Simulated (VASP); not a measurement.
# YSi2Ru2 (I4/mmm) in VASP: single point with PBEsol

Aim: the single point of YSi2Ru2 with PBEsol.

Program: VASP 6.6.1. These are calculated values, not measurements. Logs are shortened: lines on timing, memory, paths and dates and some standing lists are left out, and cuts for length are marked.

## Step 1: The cell of the first run

The structure is tetragonal, space group I4/mmm (No. 139). Conventional cell: a = 4.137 Å, b = 4.137 Å, c = 9.504 Å, α = 90.00°, β = 90.00°, γ = 90.00°. Y (site symmetry 4/mmm) has 8 Ru at 3.15 Å and 10 Si at 3.18 to 3.50 Å and 4 Y at 4.14 Å within 4.2 Å. Si (site symmetry 4mm) has 4 Ru at 2.36 Å and 1 Si at 2.50 Å and 4 Y at 3.18 Å within 3.2 Å. Ru (site symmetry -4m2) has 4 Si at 2.36 Å and 4 Ru at 2.92 Å and 4 Y at 3.15 Å within 3.2 Å.

## Step 2: Single point, PBEsol

Input file INCAR:

```
PREC = Accurate
ENCUT = 500
EDIFF = 1E-6
ISMEAR = 1
SIGMA = 0.2
LREAL = F
LASPH = T
NELM = 120
ALGO = Normal
ISIF = 2
LWAVE = F
LCHARG = F
GGA = PS
NBANDS = 32
GGA_COMPAT = F
```

Input file KPOINTS:

```
regular mesh
0
Gamma
  12 12 12
```

Input file POSCAR:

```
YSi2Ru2
1.0
   -2.0682681771      2.0682681771      4.7519568030
    2.0682681771     -2.0682681771      4.7519568030
    2.0682681771      2.0682681771     -4.7519568030
Y Si Ru
1 2 2
Direct
    0.0000000000      0.0000000000      0.0000000000
    0.3685673423      0.3685673423      0.0000000000
    0.6314326577      0.6314326577      0.0000000000
    0.7500000000      0.2500000000      0.5000000000
    0.2500000000      0.7500000000      0.5000000000
```

Potentials or basis: VASP PAW PBE potentials, release 64 (Y_sv, Si, Ru_pv).

Run with:

```bash
cat potpaw_PBE.64/Y_sv/POTCAR potpaw_PBE.64/Si/POTCAR potpaw_PBE.64/Ru_pv/POTCAR > POTCAR
mpirun -np 1 vasp_std > vasp.out
```

OUTCAR:

```text
PREC = Accurate
   ENCUT = 500
   EDIFF = 1E-6
   ISMEAR = 1
   LREAL = F
   LASPH = T
   NELM = 120
   ISIF = 2
   GGA = PS

 ion  position               nearest neighbor table
   1  0.000  0.000  0.000-   4 3.15   5 3.15   4 3.15   5 3.15   4 3.15   5 3.15   4 3.15   5 3.15
                             3 3.18   3 3.18   2 3.18   2 3.18   3 3.18   2 3.18   3 3.18   2 3.18
   2  0.369  0.369  0.000-   4 2.36   5 2.36   5 2.36   4 2.36   3 2.50   1 3.18   1 3.18   1 3.18
                             1 3.18   1 3.50
   3  0.631  0.631  0.000-   5 2.36   4 2.36   4 2.36   5 2.36   2 2.50   1 3.18   1 3.18   1 3.18
                             1 3.18   1 3.50
   4  0.750  0.250  0.500-   2 2.36   3 2.36   2 2.36   3 2.36   5 2.92   5 2.92   5 2.92   5 2.92
                             1 3.15   1 3.15   1 3.15   1 3.15
   5  0.250  0.750  0.500-   2 2.36   3 2.36   2 2.36   3 2.36   4 2.92   4 2.92   4 2.92   4 2.92
                             1 3.15   1 3.15   1 3.15   1 3.15

  LATTYP: Found a body centered tetragonal cell.
 ALAT       =     4.1365363542
 C/A-ratio  =     2.2975535067

  Lattice vectors:

 A1 = (  -2.0682681771,   2.0682681771,   4.7519568030)
 A2 = (   2.0682681771,  -2.0682681771,   4.7519568030)
 A3 = (   2.0682681771,   2.0682681771,  -4.7519568030)

Analysis of symmetry for initial positions (statically):
=====================================================================
 Subroutine PRICEL returns:
 Original cell was already a primitive cell.

 Routine SETGRP: Setting up the symmetry group for a
 body centered tetragonal supercell.

 Subroutine GETGRP returns: Found 16 space group operations
 (whereof 16 operations were pure point group operations)
 out of a pool of 16 trial point group operations.

The static configuration has the point symmetry D_4h.

Analysis of symmetry for dynamics (positions and initial velocities):
=====================================================================
 Subroutine PRICEL returns:
 Original cell was already a primitive cell.

 Routine SETGRP: Setting up the symmetry group for a
 body centered tetragonal supercell.

 Subroutine GETGRP returns: Found 16 space group operations
 (whereof 16 operations were pure point group operations)
 out of a pool of 16 trial point group operations.

The dynamic configuration has the point symmetry D_4h.

 Subroutine INISYM returns: Found 16 space group operations
 (whereof 16 operations are pure point group operations),
 and found     1 'primitive' translations

----------------------------------------------------------------------------------------

                                     Primitive cell

  volume of cell :      81.3104

  direct lattice vectors                    reciprocal lattice vectors
    -2.068268177  2.068268177  4.751956803     0.000000000  0.241748147  0.105219812
     2.068268177 -2.068268177  4.751956803     0.241748147  0.000000000  0.105219812
     2.068268177  2.068268177 -4.751956803     0.241748147  0.241748147  0.000000000

  length of vectors
     5.580014334  5.580014334  5.580014334     0.263653893  0.263653893  0.341883509

  position of ions in fractional coordinates (direct lattice)
     0.000000000  0.000000000  0.000000000
     0.368567342  0.368567342  0.000000000
     0.631432658  0.631432658  0.000000000
     0.750000000  0.250000000  0.500000000
     0.250000000  0.750000000  0.500000000

  ion indices of the primitive-cell ions
   primitive index   ion index
                 1           1
                 2           2
                 3           3
                 4           4
                 5           5

----------------------------------------------------------------------------------------

 KPOINTS: regular mesh

Automatic generation of k-mesh.
 Grid dimensions read from file:
 generate k-points for:   12   12   12

 Generating k-lattice:

  Cartesian coordinates                     Fractional coordinates (reciprocal lattice)
     0.000000000  0.020145679  0.008768318     0.083333333  0.000000000  0.000000000
     0.020145679  0.000000000  0.008768318     0.000000000  0.083333333  0.000000000
     0.020145679  0.020145679  0.000000000     0.000000000  0.000000000  0.083333333

  Length of vectors
     0.021971158  0.021971158  0.028490292

  Shift w.r.t. Gamma in fractional coordinates (k-lattice)
     0.000000000  0.000000000  0.000000000

 Subroutine IBZKPT returns following result:
 ===========================================

 Found    163 irreducible k-points:

 Following reciprocal coordinates:
            Coordinates               Weight
  0.000000  0.000000  0.000000      1.000000
  0.083333  0.000000 -0.000000      8.000000
  0.166667  0.000000  0.000000      8.000000
  0.250000  0.000000  0.000000      8.000000
  0.333333  0.000000  0.000000      8.000000
  0.416667 -0.000000  0.000000      8.000000
[... 16 lines left out ...]
  0.500000  0.166667  0.000000     16.000000
 -0.416667  0.166667 -0.000000     16.000000
 [... further k-points ...]
   k-points           NKPTS =    163   k-points in BZ     NKDIM =    163   number of bands    NBANDS=     32
   number of dos      NEDOS =    301   number of ions     NIONS =      5
   total plane-waves  NPLWV =  74088
   dimension x,y,z NGX =    42 NGY =   42 NGZ =   42
   dimension x,y,z NGXF=    84 NGYF=   84 NGZF=   84
   ions per type =               1   2   2
   NGX,Y,Z   is equivalent  to a cutoff of  12.51, 12.51, 12.51 a.u.
   NGXF,Y,Z  is equivalent  to a cutoff of  25.03, 25.03, 25.03 a.u.
 SYSTEM =  unknown system
   PREC   = accura    normal or accurate (medium, high low for compatibility)
   ISTART =      0    job   : 0-new  1-cont  2-samecut
   ICHARG =      2    charge: 1-file 2-atom 10-const
   ISPIN  =      1    spin polarized calculation?
   LNONCOLLINEAR =      F non collinear calculations
   LSORBIT =      F    spin-orbit coupling
   LASPH  =      T    aspherical Exc in radial PAW
   ENCUT  =  500.0 eV  36.75 Ry    6.06 a.u.  10.17 10.17 10.17*2*pi/ulx,y,z
   NELM   =    120;   NELMIN=  2; NELMDL= -5     # of ELM steps
   EDIFF  = 0.1E-05   stopping-criterion for ELM
   LREAL  =      F    real-space projection
   EDIFFG = 0.1E-04   stopping-criterion for IOM
   NSW    =      0    number of steps for IOM
   IBRION =     -1    ionic relax: 0-MD 1-quasi-New 2-CG
   NFREE  =      0    steps in history (QN), initial steepest desc. (CG)
   ISIF   =      2    stress and relaxation
   ISYM   =      2    0-nonsym 1-usesym 2-fastsym
   POTIM  = 0.5000    time-step for ionic-motion
   TEBEG  =    0.0;   TEEND  =   0.0 temperature during run
   PSTRESS=    0.0 pullay stress
   NELECT =      47.0000    total number of electrons
   NUPDOWN=      -1.0000    fix difference up-down
   EMIN   =  10.00;   EMAX   =-10.00  energy-range for DOS
   EFERMI =   0.00;   METHOD = LEGACY
   ISMEAR =     1;   SIGMA  =   0.20  broadening in eV -4-tet -1-fermi 0-gaus
   EFERMI_NEDOS =   21; number of points for ismear=-14 and -15
   IALGO  =     38    algorithm
   IMIX   =      4    mixing-type and parameters
     AMIX     =   0.40;   BMIX     =  1.00
     AMIX_MAG =   1.60;   BMIX_MAG =  1.00
  volume/ion in A,a.u.               =      16.26       109.74
  Fermi-wavevector in a.u.,A,eV,Ry     =   1.363721  2.577058 25.303214  1.859734
  Thomas-Fermi vector in A             =   2.490099
   LORBIT       =      0    0 simple, 1 ext, 2 COOP (PROOUT), +10 PAW based schemes
   GGA     = PS    functional components
   LHFCALC =     F    Hartree Fock is set to
   AEXX    =    0.0000 exact exchange contribution
   IVDW    =     0    specifies the selected vdW correction
   LEPSILON=     F    determine dielectric tensor
   LRPA    =     F    only Hartree local field effects (RPA)
 non-spin polarized calculation
 Methfessel and Paxton  Order N= 1 SIGMA  =   0.20
  energy-cutoff  :      500.00
  volume of cell :       81.31
 maximum number of plane-waves:      2089
 NGX is ok and might be reduce to    42
   NGX = 21   NGY = 21   NGZ = 21

 number of electron      47.0000004 magnetization

 Free energy of the ion-electron system (eV)
  ---------------------------------------------------
  ext. energy  EPLUGINS =         0.00000000
  ---------------------------------------------------
  free energy    TOTEN  =       -43.30832607 eV

  energy without entropy =      -43.30961116  energy(sigma->0) =      -43.30875443

 E-fermi :   8.5264     XC(G=0): -11.9777

 val. band max:        8.5222562039   @ k =   0.4167   0.1667   0.0000
 cond. band min:       8.5300125106   @ k =   0.4167   0.2500   0.0000
 fundamental gap:      0.0077563067
 Fermi energy:         8.5263770988

 k-point     1 :       0.0000    0.0000    0.0000
  band No.  band energies     occupation
      1     -33.6695      2.00000
      2     -33.6695      2.00000
      3     -33.5960      2.00000
      4     -33.4436      2.00000
      5     -33.4366      2.00000
      6     -33.4366      2.00000
[... 24 lines left out ...]
     31      13.6367      0.00000
     32      14.8705      0.00000

 k-point     2 :       0.0833    0.0000   -0.0000
  band No.  band energies     occupation
      1     -33.6660      2.00000
      2     -33.6655      2.00000
      3     -33.5981      2.00000
      4     -33.4419      2.00000
      5     -33.4406      2.00000
      6     -33.4393      2.00000
[... 24 lines left out ...]
     31      13.7819      0.00000
     32      14.3848      0.00000

 k-point     3 :       0.1667    0.0000    0.0000
  band No.  band energies     occupation
      1     -33.6562      2.00000
      2     -33.6540      2.00000
      3     -33.6028      2.00000
      4     -33.4524      2.00000
      5     -33.4513      2.00000
      6     -33.4340      2.00000
[... 24 lines left out ...]
     31      13.9371      0.00000
     32      14.3201      0.00000

 k-point     4 :       0.2500    0.0000    0.0000
  band No.  band energies     occupation
      1     -33.6433      2.00000
      2     -33.6357      2.00000
      3     -33.6059      2.00000
      4     -33.4711      2.00000
      5     -33.4682      2.00000
      6     -33.4260      2.00000
[... 24 lines left out ...]
     31      14.1666      0.00000
     32      14.4151      0.00000

 k-point     5 :       0.3333    0.0000    0.0000
  band No.  band energies     occupation
      1     -33.6355      2.00000
      2     -33.6118      2.00000
      3     -33.5979      2.00000
      4     -33.4954      2.00000
      5     -33.4903      2.00000
      6     -33.4192      2.00000
[... 584 lines left out ...]
     31      14.2005      0.00000
     32      14.4118      0.00000

 k-point    22 :       0.4167    0.1667    0.0000
  band No.  band energies     occupation
      1     -33.6783      2.00000
      2     -33.6188      2.00000
      3     -33.5683      2.00000
      4     -33.5113      2.00000
      5     -33.4597      2.00000
      6     -33.4117      2.00000
[... 24 lines left out ...]
     31      14.1525      0.00000
     32      14.3376      0.00000

 k-point    23 :       0.5000    0.1667    0.0000
  band No.  band energies     occupation
      1     -33.6690      2.00000
      2     -33.6305      2.00000
      3     -33.5678      2.00000
      4     -33.4842      2.00000
      5     -33.4822      2.00000
      6     -33.4143      2.00000
[... 24 lines left out ...]
     31      14.0096      0.00000
     32      14.2645      0.00000

 k-point    24 :      -0.4167    0.1667   -0.0000
  band No.  band energies     occupation
      1     -33.6648      2.00000
      2     -33.6376      2.00000
      3     -33.5552      2.00000
      4     -33.5123      2.00000
      5     -33.4589      2.00000
      6     -33.4182      2.00000
[... 24 lines left out ...]
     31      13.9793      0.00000
     32      14.3943      0.00000

 [... further k-points ...]

------------------------ aborting loop because EDIFF is reached ----------------------------------------

  FORCE on cell =-STRESS in cart. coord.  units (eV):
  Direction    XX          YY          ZZ          XY          YZ          ZX
  --------------------------------------------------------------------------------------
  -------------------------------------------------------------------------------------
  Total        0.0785420      0.0785420      0.0007694      0.0000000      0.0000000     -0.0000000
  in kB        1.5476273      1.5476273      0.0151615      0.0000000      0.0000000     -0.0000000
  external PRESSURE =       1.0368054 kB  Pullay stress =       0.0000000 kB

 VOLUME and BASIS-vectors are now :
 -----------------------------------------------------------------------------
  energy-cutoff  :      500.00
  volume of cell :       81.31
      direct lattice vectors                 reciprocal lattice vectors
    -2.068268177  2.068268177  4.751956803     0.000000000  0.241748147  0.105219812
     2.068268177 -2.068268177  4.751956803     0.241748147  0.000000000  0.105219812
     2.068268177  2.068268177 -4.751956803     0.241748147  0.241748147  0.000000000

 POSITION                                       TOTAL-FORCE (eV/Angst)
 -----------------------------------------------------------------------------------
      0.00000      0.00000      0.00000        -0.000000     -0.000000     -0.000000
      0.00000      0.00000      3.50283        -0.000000     -0.000000      0.030017
      0.00000      0.00000      6.00108         0.000000      0.000000     -0.030017
      0.00000      2.06827      2.37598        -0.000000     -0.000000     -0.000000
      2.06827      0.00000      2.37598        -0.000000     -0.000000      0.000000
 -----------------------------------------------------------------------------------
    total drift:                               -0.000000     -0.000000      0.000000

  FREE ENERGIE OF THE ION-ELECTRON SYSTEM (eV)
  ---------------------------------------------------
  free  energy   TOTEN  =       -43.3083260698 eV

  energy  without entropy=      -43.3096111558  energy(sigma->0) =      -43.30875443
```

Run time: 9.2 min. Hardware: 1 thread of Intel Xeon 8481C, shared host; peak memory 0.57 GiB.

Results:

```yaml
Free_energy: -43.3083 eV
Pressure: 0.1 GPa
Largest_force: 0.030 eV/Å
Band_gap_on_the_k_mesh: zero (an odd number of electrons rules out a gap without spin polarisation)
```

Forces on the atoms (eV/Å):
```
Y    0.000  0.000  0.000
Si   0.000  0.000  0.030
Si   0.000  0.000 -0.030
Ru   0.000  0.000  0.000
Ru   0.000  0.000  0.000
```

Caveat: the PAW data sets were made with another functional, which shifts forces and pressure a little.
